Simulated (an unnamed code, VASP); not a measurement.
# RbCo2Se2: VASP beside the unnamed code, part 2 of 2

Aim: how closely do two programs agree when they are given the same cell, functional and k mesh? The cell is taken from a series of VASP runs on this material, whose earlier steps may have relaxed, scaled or displaced it; both programs get it as it stands.

VASP 6.6.1 and the unnamed code.

So far: The structure; VASP: relaxation of cell and atoms, PBEsol.

### 3. The unnamed code: relaxation of cell and atoms, PBEsol

Level of this step: the unnamed code beside VASP: Kohn-Sham DFT, plane waves, PBEsol (unnamed code).

The unnamed code runs on its default PAW (the set named soft_2) files.

The same cell, functional, mesh and smearing now go to the unnamed code, which takes its cutoff from its data sets.

Input file input.yaml:

```yaml
crystal:
  lattice:
    - [-1.9101273916, 1.9101273916, 6.7974383588]
    - [1.9101273916, -1.9101273916, 6.7974383588]
    - [1.9101273916, 1.9101273916, -6.7974383588]
  atoms:
    - { symbol: Rb, position: [0.0, 0.0, 0.0] }
    - { symbol: Se, position: [0.6540741068, 0.6540741068, 0.0] }
    - { symbol: Se, position: [0.3459258932, 0.3459258932, 0.0] }
    - { symbol: Co, position: [0.25, 0.75, 0.5], spin: 2.0 }
    - { symbol: Co, position: [0.75, 0.25, 0.5], spin: 2.0 }
hamiltonian:
  xc: pbesol
  pseudopotentials: { kind: paw }
magnetization:
  spin_polarized: true
kpoints:
  mp_grid: { grid: [10, 10, 10] }
scf:
  occupations: { method: methfessel_paxton, width: 0.15 }
relax:
  f_tol: 0.01
  max_steps: 60
  cell: { stress_tol: 0.05 }
output:
  forces: true
  stress: true
```

The run is started by

```sh
dft run input.yaml --threads 4 --pin off --max-ram 9216MiB --backend cpu --events-out ev --progress --plain --runs-dir out
```

Numbers of over 12 decimals in the logs are rounded to 6 here.

The program printed:

```text
basis.fft_grid_basis auto: the FFT boxes are laid along the combinations [[1, 0, 1], [0, 1, 1], [0, 0, 1]] of the cell's own vectors, 3.820, 3.820 and 7.315 Å long. The dense box has 27×27×50 points. Along the cell's own vectors, as sized, it would have 50×50×50, 3.43 times as many. Of the 16 symmetry operations that the crystal satisfies within crystal.symmetry.tolerance (time reversal apart; of a slab, those that k [...]
Engine: dft, x86_64-unknown-linux-gnu
Pseudopotentials: kind: paw
Pseudopotential: Rb, paw, valence charge 9, recommended cutoff 420 eV (normal), Rb.paw
Pseudopotential: Se, paw, valence charge 16, recommended cutoff 420 eV (normal), Se.paw
Pseudopotential: Co, paw, valence charge 17, recommended cutoff 420 eV (normal), Co.paw
Functional definition: PBEsol
  exchange = pbesol_x
  correlation = pbesol_c
Crystal: 5 atoms, lattice volume = 99.204 Å³
Basis set: ecut = 420 eV, 1923 PW (Γ), FFT grids on a1+a3, a2+a3, a3, exchange–correlation on 54×54×100 points (8 copies of the dense FFT grid, shifted against one another)
Bands: 48, of which v1, the nominal top of the filled ones, is band 38 counted from 1 (37 counted from 0)
Symmetry: 16 space group operations
Space group: I4/mmm (ITA 139), of the structure as read, at distance tolerance 4.6e-5 Å
Magnetic group: BNS 139.531 (UNI 1191), of the structure as read, at distance tolerance 4.6e-5 Å
k-points: 102 of 1000
Non-local potential: Rb, projectors of the file, l = 0: 3, l = 1: 2, l = 2: 2
Non-local potential: Se, projectors of the file, l = 0: 2, l = 1: 2, l = 2: 3, l = 3: 1
Non-local potential: Co, projectors of the file, l = 0: 3, l = 1: 2, l = 2: 3, l = 3: 1
PAW form: soft (Blöchl's): semilocal exchange-correlation on the pseudo side does not see the compensation charge
PAW frozen core: Rb, regenerated for the run's functional, and the local potential with it (the file was generated under x = pbe(κ = 0.804, μ = 0.219515), c = pbe(β = 0.066725))
PAW frozen core: Se, regenerated for the run's functional, and the local potential with it (the file was generated under x = pbe(κ = 0.804, μ = 0.219515), c = pbe(β = 0.066725))
PAW frozen core: Co, regenerated for the run's functional, and the local potential with it (the file was generated under x = pbe(κ = 0.804, μ = 0.219515), c = pbe(β = 0.066725))
PAW one-centre angular grid: Rb, 110 points (default); XC on 64 Gauss nodes
PAW one-centre angular grid: Se, 590 points (default); XC on 64 Gauss nodes
PAW one-centre angular grid: Co, 590 points (default); XC on 64 Gauss nodes
Initial density: superposition of atomic densities (chi_scale 0.1, normalization cell, long waves kept (reshape's long-wave potential 0.05 eV rms))
Starting moments: Σ|m| = 4 μB on 2 of 5 sites
Initial wavefunctions: pseudopotential atomic-orbital guess
Functional: x = pbesol(κ = 0.804, μ = 0.123457), c = pbesol(β = 0.046)
SCF iter   1: F=—  HF=-24250.611853 eV  |F-HF|=—  |Δ(HF+E_count)|=         —  Δρ=3.97e-2 (↑3.41e-2 ↓3.97e-2)  dr2=5.85e0  dr2_m=4.67e-2  M=3.695 μB ∫|m|=3.760 μB  β_m=0.30  ethr=3.10e-3  ⟨swp⟩=7.2  Hψ=37995  notcnv=0
Mixer restart at iter 1: flushing history
preconditioner: auto → Kerker (q_TF=auto, 2.604 Å⁻¹)  [metal: Δε(μ)=0.007 eV  Ē_g=9.686 eV  σ=0.150 eV  W_gap=0.03  n_scr=32 (ndim 8)  ℏωp=22.7 eV  f_vac=0.012  D(μ)=4.27/eV (n_scr^D=34)]
spin=Collinear: Kerker preconditioning applied to the charge; magnetization (m = ρ↑ − ρ↓) channel mixes plain (no charge-response kernel on spin).
SCF iter   2: F=—  HF=-24252.353971 eV  |F-HF|=—  |Δ(HF+E_count)|=    1.74e0  Δρ=2.62e-2 (↑1.71e-2 ↓2.62e-2)  dr2=2.59e0  dr2_m=6.66e-2  M=3.573 μB ∫|m|=3.651 μB  β_m=0.48  ethr=3.10e-3  ⟨swp⟩=2.5  Hψ=15215  notcnv=0  defer=634
SCF iter   3: F=—  HF=-24253.482358 eV  |F-HF|=—  |Δ(HF+E_count)|=    1.13e0  Δρ=2.61e-2 (↑9.41e-3 ↓2.61e-2)  dr2=1.09e0  dr2_m=1.88e-1  M=3.187 μB ∫|m|=3.284 μB  β_m=0.49  ethr=3.10e-3  ⟨swp⟩=2.7  Hψ=14375  notcnv=0  defer=627
SCF iter   4: F=—  HF=-24253.738134 eV  |F-HF|=—  |Δ(HF+E_count)|=   2.56e-1  Δρ=2.11e-2 (↑2.11e-2 ↓1.09e-2)  dr2=1.16e-1  dr2_m=2.06e-1  M=2.731 μB ∫|m|=2.850 μB  β_m=0.80  ethr=1.45e-3  ⟨swp⟩=3.0  Hψ=16352  notcnv=0  defer=673
SCF iter   5: F=—  HF=-24253.920501 eV  |F-HF|=—  |Δ(HF+E_count)|=         —  Δρ=1.92e-2 (↑1.92e-2 ↓1.50e-2)  dr2=2.04e-2  dr2_m=2.63e-1  M=1.967 μB ∫|m|=2.065 μB  β_m=0.82  ethr=1.55e-4  ⟨swp⟩=2.0  Hψ=19854  notcnv=0  defer=680
Mixer restart at iter 5: flushing history
SCF iter   6: F=—  HF=-24253.888528 eV  |F-HF|=—  |Δ(HF+E_count)|=   3.20e-2  Δρ=1.27e-2 (↑3.40e-3 ↓1.27e-2)  dr2=6.69e-2  dr2_m=5.61e-2  M=1.847 μB ∫|m|=1.926 μB  β_m=0.91  ethr=2.72e-5  ⟨swp⟩=3.0  Hψ=20846  notcnv=0  defer=681
SCF iter   7: F=—  HF=-24253.904555 eV  |F-HF|=—  |Δ(HF+E_count)|=   1.60e-2  Δρ=1.17e-2 (↑1.17e-2 ↓4.54e-3)  dr2=1.35e-1  dr2_m=1.28e-2  M=1.773 μB ∫|m|=1.846 μB  β_m=0.80  ethr=2.72e-5  ⟨swp⟩=2.8  Hψ=21531  notcnv=0  defer=573
SCF iter   8: F=—  HF=-24253.876283 eV  |F-HF|=—  |Δ(HF+E_count)|=   2.83e-2  Δρ=2.88e-3 (↑2.88e-3 ↓2.70e-3)  dr2=1.88e-2  dr2_m=1.51e-5  M=1.766 μB ∫|m|=1.830 μB  β_m=0.62  ethr=2.72e-5  ⟨swp⟩=2.2  Hψ=19845  notcnv=0  defer=575
[...]
SCF iter  13: F=—  HF=-24253.846144 eV  |F-HF|=—  |Δ(HF+E_count)|=   3.07e-4  S|Δr|=    0.00e0  Δρ=1.23e-3 (↑1.23e-3 ↓6.98e-4)  dr2=2.51e-3  dr2_m=6.87e-5  M=1.796 μB ∫|m|=1.858 μB  β_m=0.26  ethr=2.12e-7  ⟨swp⟩=2.1  Hψ=17054  notcnv=0  defer=572  recentre
SCF iter  14: F=—  HF=-24253.845821 eV  |F-HF|=—  |Δ(HF+E_count)|=   3.22e-4  S|Δr|=    0.00e0  Δρ=4.16e-4 (↑2.10e-4 ↓4.16e-4)  dr2=3.01e-5  dr2_m=8.78e-5  M=1.796 μB ∫|m|=1.859 μB  β_m=0.54  ethr=2.12e-7  ⟨swp⟩=2.0  Hψ=17022  notcnv=0  defer=572
SCF iter  15: F=—  HF=-24253.845839 eV  |F-HF|=—  |Δ(HF+E_count)|=   1.79e-5  S|Δr|=    0.00e0  Δρ=3.94e-5 (↑2.25e-5 ↓3.94e-5)  dr2=9.83e-7  dr2_m=7.64e-7  M=1.811 μB ∫|m|=1.874 μB  β_m=0.68  ethr=4.01e-8  ⟨swp⟩=2.0  Hψ=13969  notcnv=0  defer=572
SCF iter  16: F=—  HF=-24253.845840 eV  |F-HF|=—  |Δ(HF+E_count)|=   4.85e-7  S|Δr|=    0.00e0  Δρ=2.00e-5 (↑2.00e-5 ↓1.72e-5)  dr2=7.99e-7  dr2_m=3.56e-8  M=1.812 μB ∫|m|=1.875 μB  β_m=0.84  ethr=1.31e-9  ⟨swp⟩=2.0  Hψ=14990  notcnv=0  defer=572
SCF iter  17: F=—  HF=-24253.845840 eV  |F-HF|=—  |Δ(HF+E_count)|=   5.37e-8  S|Δr|=    0.00e0  Δρ=1.28e-5 (↑1.26e-5 ↓1.28e-5)  dr2=4.28e-7  dr2_m=6.77e-9  M=1.812 μB ∫|m|=1.875 μB  β_m=0.78  ethr=1.06e-9  ⟨swp⟩=1.0  Hψ=9213  notcnv=0  defer=572
SCF iter  18: F=-24253.845840 eV  HF=-24253.845840 eV  |F-HF|=6.86e-9  |Δ(HF+E_count)|=   5.29e-8  S|Δr|=    0.00e0  Δρ=1.29e-6 (↑9.59e-7 ↓1.29e-6)  dr2=9.55e-9  dr2_m=2.28e-10  M=1.812 μB ∫|m|=1.875 μB  ethr=1.33e-10  ⟨swp⟩=3.0  Hψ=34360  notcnv=0
SCF 1 converged in 18 iterations: F = -24253.845840 eV  dr2 = 9.55e-9
  greatest PAW one-centre occupation: 1.002 electrons in one spin orbital (limit 2), on the Co atom at site 4 (counted from 0), in its partial waves of l = 1
relax step   1: F+E_penalty+E_count = -24253.84583962 eV  Δ(F+E_penalty+E_count) = +0.000e0 eV  max|allowed force component| = 3.845e-2 eV/Å  Δτ_max = 0.0000 Å  P = -0.196 GPa  Ω = 99.204 Å³  (18 SCF iters, dr2 threshold 1.00e-7 eV, accepted)
[...]
relax step   2: F+E_penalty+E_count = -24253.84600500 eV  Δ(F+E_penalty+E_count) = -1.654e-4 eV  max|allowed force component| = 1.577e-2 eV/Å  Δτ_max = 0.0008 Å  P = -0.086 GPa  Ω = 99.100 Å³  energy of the carried Pulay correction = +2.950e-5 eV  (6 SCF iters, dr2 threshold 1.01e-7 eV, accepted)
[...]
relax step   3: F+E_penalty+E_count = -24253.84606210 eV  Δ(F+E_penalty+E_count) = -5.709e-5 eV  max|allowed force component| = 1.133e-4 eV/Å  Δτ_max = 0.0004 Å  P = +0.000 GPa  Ω = 99.008 Å³  energy of the carried Pulay correction = +5.569e-5 eV  (6 SCF iters, dr2 threshold 1.96e-8 eV, accepted)
[...]
relax step   4: F+E_penalty+E_count = -24253.84599905 eV  Δ(F+E_penalty+E_count) = +6.305e-5 eV  max|allowed force component| = 1.515e-4 eV/Å  Δτ_max = 0.0000 Å  P = -0.000 GPa  Ω = 99.008 Å³  stress off target by 1.58e-4 GPa  SCF on the basis re-selected at this cell (its energy is not comparable with the rows above)  (7 SCF iters)
basis re-selected at this cell: Δ(F+E_penalty+E_count) = +6.305e-5 eV, ΔP = -0.001 GPa vs the last step (what re-selecting the basis moved, of the pressure what is left beyond the Pulay correction that the steps carried, after the strain that the cell walked since its last selection, with what the two solves' SCF thresholds leave and, on support functions, any second-order correction that the steps lacked; it is no m [...]
SCF converged after 7 iterations
Stability not checked: this state was not tested for a lower state beside it, because cold or Methfessel-Paxton smearing, or corrected tetrahedra, fill the levels in a way that the test cannot read (fill_not_monotonic; see scf.lower_state_search)
Magnetization: 1.7998 μB (38.3999 up, 36.6001 down)
Absolute magnetization: 1.8580 μB (∫|ρ↑−ρ↓|, with the PAW one-centre terms)
Spin contamination: 0.0170 ħ² per cell (⟨S²⟩ above its minimum at these occupations)
Per-site moments (μB) at R_I (Å): [(0.016860, 1.409402), (0.033829, 0.953144), (0.033829, 0.953144), (0.791055, 0.953144), (0.791055, 0.953144)]
Free energy (F): -24253.845999 eV
Harris-Foulkes:  -24253.845999 eV  (|F-HF|=7.28e-12)
Internal energy: -24253.845993 eV  (E = F + TS)
E sigma→0 (E₀):  -24253.845998 eV
Entropy (-TS):   -0.000006 eV (-0.001 meV/atom)
Fermi energy:    11.343461 eV
--- Per-component energies (eV) ---
  E_band       = -1460.565867
  E_kinetic    = 1343.050830
  E_local      = -16409.815988  (includes V_loc(G=0)·N_el)
  E_nonlocal   = -82.210550
  E_hartree    = 7513.103291
  E_xc         = -652.294705
  E_vxc        = -742.892559  (∫ρ·V_xc dr)
  E_paw        = -9280.719226  (= ΣΔE_a)
  E_vpaw       = -594.902403  (= ΣTr[D̂ρ^β])
  E_aug_tail   = -0.001104  (compensation charges beyond the density's cutoff)
  E_ewald      = -6687.475951
  E_core_change = 2.517410  (= ΣΔE_core)
  E_smearing   = -0.000006  (= −TS)
  E_closure    = -0.000000  (closes the sum)
  Σ components = -24253.845999   (vs F -24253.845999, Δ=0.00e0)
--- Forces (eV/Å), atoms counted from 1 ---
  atom   1  Rb    -0.00000000    -0.00000000     0.00000000
  atom   2  Se     0.00000000     0.00000000    -0.00015148
  atom   3  Se    -0.00000000     0.00000000     0.00015148
  atom   4  Co     0.00000000     0.00000000    -0.00000000
  atom   5  Co    -0.00000000     0.00000000     0.00000000
  max |Σ_I F_I| component: 4.34e-19 eV/Å
--- Stress (GPa, compression-positive) ---
       -0.000106      -0.000000      -0.000000
       -0.000000      -0.000106       0.000000
       -0.000000       0.000000      -0.000158
  P = ⅓ Tr σ = -0.0001 GPa (-0.001 kbar)
--- Relaxed structure (3 steps of the walk, 3 accepted, 1 SCFs on fresh bases) ---
  F+E_penalty+E_count = -24253.84599905 eV   max|allowed force component| = 1.515e-4 eV/Å   (the final SCF, on the basis selected at the relaxed cell)
  cell:  # Å, volume = 99.0085 Å³
    - [-1.909037, 1.909037, 6.791782]
    - [1.909037, -1.909037, 6.791782]
    - [1.909037, 1.909037, -6.791782]
  atoms:
    - { symbol: Rb, position: [0, 0, 0] }
    - { symbol: Se, position: [0.654163, 0.654163, 0] }
    - { symbol: Se, position: [0.345837, 0.345837, 0] }
    - { symbol: Co, position: [0.250000, 0.75, 0.500000] }
    - { symbol: Co, position: [0.75, 0.250000, 0.500000] }
```

The job ended after 45 s (4 threads of Intel Xeon at 2.60GHz (Ice Lake), shared host; peak memory 1 GiB; 2.8 min of CPU time).

### 4. Side by side

Known differences besides the potentials themselves: both relaxations stop at a tolerance, which leaves soft axes loose, and VASP keeps its plane-wave basis; the data sets hold 75 valence electrons in the unnamed code (default PAW (the set named soft_2) files) and 39 in VASP; the cutoff is 420 eV in the unnamed code and 450 eV in VASP; the unnamed code makes its cores anew for this functional, VASP keeps those of its PBE data sets; VASP leaves aspherical gradient terms in its spheres out (LASPH is not set), the unnamed code keeps them; the unnamed code adds a Pulay correction to the stress that steers its cell, VASP none; site moments are counted in spheres of each program's own size. Total energies have different zeros and are not compared.

Compared:

| quantity | unnamed code | VASP | difference |
| --- | --- | --- | --- |
| volume (Å³) | 99.01 | 99.20 | -0.20 % |
| edge a after relaxation, in the typed setting (Å) | 7.309 | 7.314 | -0.08 % |
| total moment (μB) | 1.80 | 1.82 | -0.02 |
| moment on Co4 (μB) | 0.79 | 0.80 | -0.01 |
| moment on Co5 (μB) | 0.79 | 0.80 | -0.01 |

The walks stopped with 0.00 GPa left in the unnamed code and 0.00 GPa in VASP; each walk ends within a tolerance, so the volume difference is uncertain by about these residues over the bulk modulus, most in soft cells.

### 5. What came out

```yaml
difference_in_volume_relaxation_of_cell_and_atoms_pbesol: -0.20 %
```

**Reading.** The difference in volume is -0.20 % (relaxation of cell and atoms, PBEsol), within the 1.2 % picked in this series as the mark of a large difference, as far as the stopping tolerances let one tell. Such differences can come from data sets, numerical settings and the points named under the comparisons, not from the functional's error against experiment.

[Lines on the potential files, build, host, timing and source positions are cut from VASP's logs without a mark.]

[Logs are printed without paths, hosts, clocks, repeated set-up lines and the standing remarks that a program may print on its own settings, such as how far it seeks lower states.]

[Hosts, paths, dates, database ids (printed as entryN), source tags and the programs' standing remarks are cut or masked in the printed files.]
